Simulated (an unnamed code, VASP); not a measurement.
# Cross-check of NbCl5 (C2/m) between VASP and the unnamed code, part 2 of 2

Wanted: the spread between two codes on one cell, functional and k mesh. Of the first pair: The structure shown is the start of the unnamed-code relaxation below; VASP solves that cell, so the two are compared at the walk's first step.

VASP 6.6.1 and the unnamed code.

So far. Step 3 (VASP: single point, PBEsol, start cell, pair 1): The run ends at a pressure of -1.73 GPa, with forces up to 0.42 eV/Å.

## 4. Comparison

Known differences besides the potentials themselves: the cutoff is 420 eV in the unnamed code and 400 eV in VASP (PREC = Accurate, projectors in real space); the unnamed code makes its cores anew for this functional, VASP keeps those of its PBE data sets. Total energies have different zeros and are not compared.

Forces on 10 of the 36 atoms, those with the largest forces and the largest differences (eV/Å; atoms numbered as in POSCAR):

```csv
atom,"unnamed code x, y, z","VASP x, y, z"
Cl13,"0.160, -0.252, 0.212","0.172, -0.269, 0.229"
Cl14,"-0.160, -0.252, -0.212","-0.172, -0.269, -0.229"
Cl15,"-0.160, 0.252, -0.212","-0.172, 0.269, -0.229"
Cl25,"-0.174, -0.264, 0.226","-0.186, -0.281, 0.243"
Cl26,"0.174, -0.264, -0.226","0.186, -0.281, -0.243"
Cl27,"0.174, 0.264, -0.226","0.186, 0.281, -0.243"
Cl28,"-0.174, 0.264, 0.226","-0.186, 0.281, 0.243"
Cl29,"-0.324, 0.014, -0.230","-0.338, 0.015, -0.240"
Cl30,"0.324, 0.014, 0.230","0.338, 0.015, 0.240"
Cl31,"0.324, -0.014, 0.230","0.338, -0.015, 0.240"
```

The forces differ by 12 meV/Å r.m.s., which is 5.7 % of the r.m.s. force of 0.208 eV/Å (both taken over all components).

## 5. The unnamed code: relaxation, PBEsol

This run makes the geometry at which the two programs are then compared. The cell compared in this pair holds 1043.43 Å³, against 1035.37 Å³ for the pair before.

The structure compared here is the end of the unnamed-code relaxation.

This is the run of step 2 again, met here at its other cell.

## 6. VASP: single point, PBEsol, relaxed cell, pair 2

The same cell, functional, mesh and smearing now go to VASP, with its own data sets.

INCAR reads:

```
SYSTEM = NbCl5
PREC = Accurate
ENCUT = 500
EDIFF = 1E-06
NELM = 120
ISMEAR = -1
SIGMA = 0.01
LREAL = Auto
ALGO = Normal
GGA = PS
NBANDS = 172
LASPH = .TRUE.
LORBIT = 11
LWAVE = .FALSE.
LCHARG = .FALSE.
ISIF = 2
GGA_COMPAT = .FALSE.
EFERMI = MIDGAP
KPAR = 4
```

POSCAR reads:

```
NbCl5
1.0
    9.5690256538     -9.0582388861     -0.0030007143
    9.5690256538      9.0582388861     -0.0030007143
   -0.0512307408      0.0000000000      6.0189543706
Nb Cl
6 30
Direct
    0.7755503038      0.5582845127      0.4814172992
    0.4417154873      0.2244496962      0.5185827008
    0.2244496962      0.4417154873      0.5185827008
    0.5582845127      0.7755503038      0.4814172992
    0.1086203944      0.8913796056      0.0000000000
    0.8913796056      0.1086203944      0.0000000000
    0.6650344762      0.4734557475      0.2574666766
    0.5265442525      0.3349655238      0.7425333234
    0.3349655238      0.5265442525      0.7425333234
    0.4734557475      0.6650344762      0.2574666766
    0.8000686416      0.4268777972      0.7194319018
    0.5731222028      0.1999313584      0.2805680982
    0.7598063698      0.1331647321      0.7594754604
    0.8668352679      0.2401936302      0.2405245396
    0.2401936302      0.8668352679      0.2405245396
    0.1331647321      0.7598063698      0.7594754604
    0.8067687002      0.9979956693      0.2186248977
    0.0020043307      0.1932312998      0.7813751023
    0.1932312998      0.0020043307      0.7813751023
    0.9979956693      0.8067687002      0.2186248977
    0.9512250869      0.9512250869      0.7814022828
    0.0487749131      0.0487749131      0.2185977172
    0.7155541649      0.7155541649      0.2653619849
    0.2844458351      0.2844458351      0.7346380151
    0.5337608293      0.9070733836      0.2436747729
    0.0929266164      0.4662391707      0.7563252271
    0.4662391707      0.0929266164      0.7563252271
    0.9070733836      0.5337608293      0.2436747729
    0.6690392099      0.8601984703      0.7051366276
    0.1398015297      0.3309607901      0.2948633724
    0.3309607901      0.1398015297      0.2948633724
    0.8601984703      0.6690392099      0.7051366276
    0.6181495212      0.6181495212      0.6970199130
    0.3818504788      0.3818504788      0.3029800870
    0.4268777972      0.8000686416      0.7194319018
    0.1999313584      0.5731222028      0.2805680982
```

KPOINTS reads:

```
Automatic mesh
0
Gamma
2 2 5
0 0 0
```

PAW data sets: Nb_sv and Cl (PBE family, release 64).

Command:

```console
mpirun -np 4 vasp_std
```

Numbers of over 12 decimals in the logs are rounded to 6 here.

The program printed:

```text
[banner, memory and clock lines left out]
running    4 mpi-ranks, on    1 nodes
[...]
[... a notice as in an earlier step ...]

 LDA part: xc-table for (Slater+PW92), standard interpolation
 POSCAR, INCAR and KPOINTS ok, starting setup
[...]
entering main loop
       N       E                     dE             d eps       ncg     rms          rms(c)
DAV:   1     0.269463861901E+04    0.26946E+04   -0.13256E+05  3264   0.144E+03
DAV:   2     0.127282300322E+03   -0.25674E+04   -0.24914E+04  4304   0.408E+02
DAV:   3    -0.168813658913E+03   -0.29610E+03   -0.29288E+03  3824   0.139E+02
DAV:   4    -0.190668438793E+03   -0.21855E+02   -0.21793E+02  5152   0.452E+01
[...]
DAV:  15    -0.170920721203E+03   -0.10211E-04   -0.22993E-05  4360   0.140E-02    0.111E-02
DAV:  16    -0.170920724058E+03   -0.28549E-05   -0.15672E-05  4368   0.147E-02    0.545E-03
DAV:  17    -0.170920723426E+03    0.63268E-06   -0.20561E-06  2264   0.590E-03
   1 F= -.17092072E+03 E0= -.17092072E+03  d E =0.000000E+00
```

From OUTCAR (step 6):

```text
  Total       -1.2357470     -1.1984955     -1.2305923      0.0000000      0.0000000      0.0236417
  in kB       -1.8974869     -1.8402873     -1.8895718      0.0000000      0.0000000      0.0363018
  external PRESSURE =      -1.8757820 kB  Pullay stress =       0.0000000 kB

 POSITION                                       TOTAL-FORCE (eV/Angst)
 -----------------------------------------------------------------------------------
     12.73884     -1.96805      2.89363         0.002711     -0.020876     -0.001592
      6.34798     -1.96805      3.11933        -0.002711     -0.020876      0.001592
      6.34798      1.96805      3.11933        -0.002711      0.020876      0.001592
     12.73884      1.96805      2.89363         0.002711      0.020876     -0.001592
      9.56903      7.09042     -0.00300        -0.000000     -0.020179      0.000000
      9.56903     -7.09042     -0.00300        -0.000000      0.020179      0.000000
     10.88105     -1.73537      1.54626         0.018060     -0.001547      0.016601
      8.20577     -1.73537      4.46669        -0.018060     -0.001547     -0.016601
      8.20577      1.73537      4.46669        -0.018060      0.001547     -0.016601
     10.88105      1.73537      1.54626         0.018060      0.001547      0.016601
     11.70382     -3.38045      4.32655         0.018447      0.022906     -0.020744
      7.38300     -3.38045      1.68641        -0.018447      0.022906      0.020744
      8.50595     -5.67627      4.56857         0.018350     -0.023420      0.023908
     10.58087     -5.67627      1.44438        -0.018350     -0.023420     -0.023908
[...]
-----------------------------------------------------------------------------------
    total drift:                               -0.000000     -0.000000      0.000000

  FREE ENERGIE OF THE ION-ELECTRON SYSTEM (eV)
  ---------------------------------------------------
  free  energy   TOTEN  =      -170.9207234255 eV

  energy  without entropy=     -170.9207234255  energy(sigma->0) =     -170.92072343

[... 1 part as in an earlier step ...]

[... 2 further parts left out ...]
[key lines of the parts left out:]
E-fermi :   0.8133
```

The run ends at a pressure of -0.19 GPa, with forces up to 0.040 eV/Å.

## 7. Side by side

What differs besides the data sets and the points named for the pairs above, as far as they apply: the cutoff is 420 eV in the unnamed code and 500 eV in VASP (PREC = Accurate, projectors in real space); the unnamed code's pressure holds a Pulay correction, VASP's none. Total energies have different zeros and are not compared.

The two programs side by side:

```csv
quantity,unnamed code,VASP,difference
pressure (GPa),0.00,-0.19,+0.19
gap on the k mesh (eV),2.272,2.279,-0.006
```

The largest component of a force difference here is 25 meV/Å. A gap on the mesh is an upper bound, since the band edges may lie between its points.

## 8. Outcome

| Quantity | Value |
| --- | --- |
| r.m.s. force difference (single point, PBEsol, start cell, pair 1) | 5.7 % of the r.m.s. force |
| r.m.s. force difference (single point, PBEsol, relaxed cell, pair 2) | 17 meV/Å |

The r.m.s. force difference is 5.7 % of the r.m.s. force (single point, PBEsol, start cell, pair 1), beyond the 3 % picked in this series as the mark of a large difference. What causes the difference of the single point, PBEsol, relaxed cell, pair 2 pair stays open here. How closely two codes agree says nothing of how well the functional describes the real material.

[Lines on the potential files, build, host, timing and source positions are cut from VASP's logs without a mark.]

[Logs are printed without paths, hosts, clocks, repeated set-up lines and the standing remarks that a program may print on its own settings, such as how far it seeks lower states.]

[Hosts, paths, dates, database ids (printed as entryN), source tags and the programs' standing remarks are cut or masked in the printed files.]

[VASP runs that did not converge can be left out without a line of their own.]
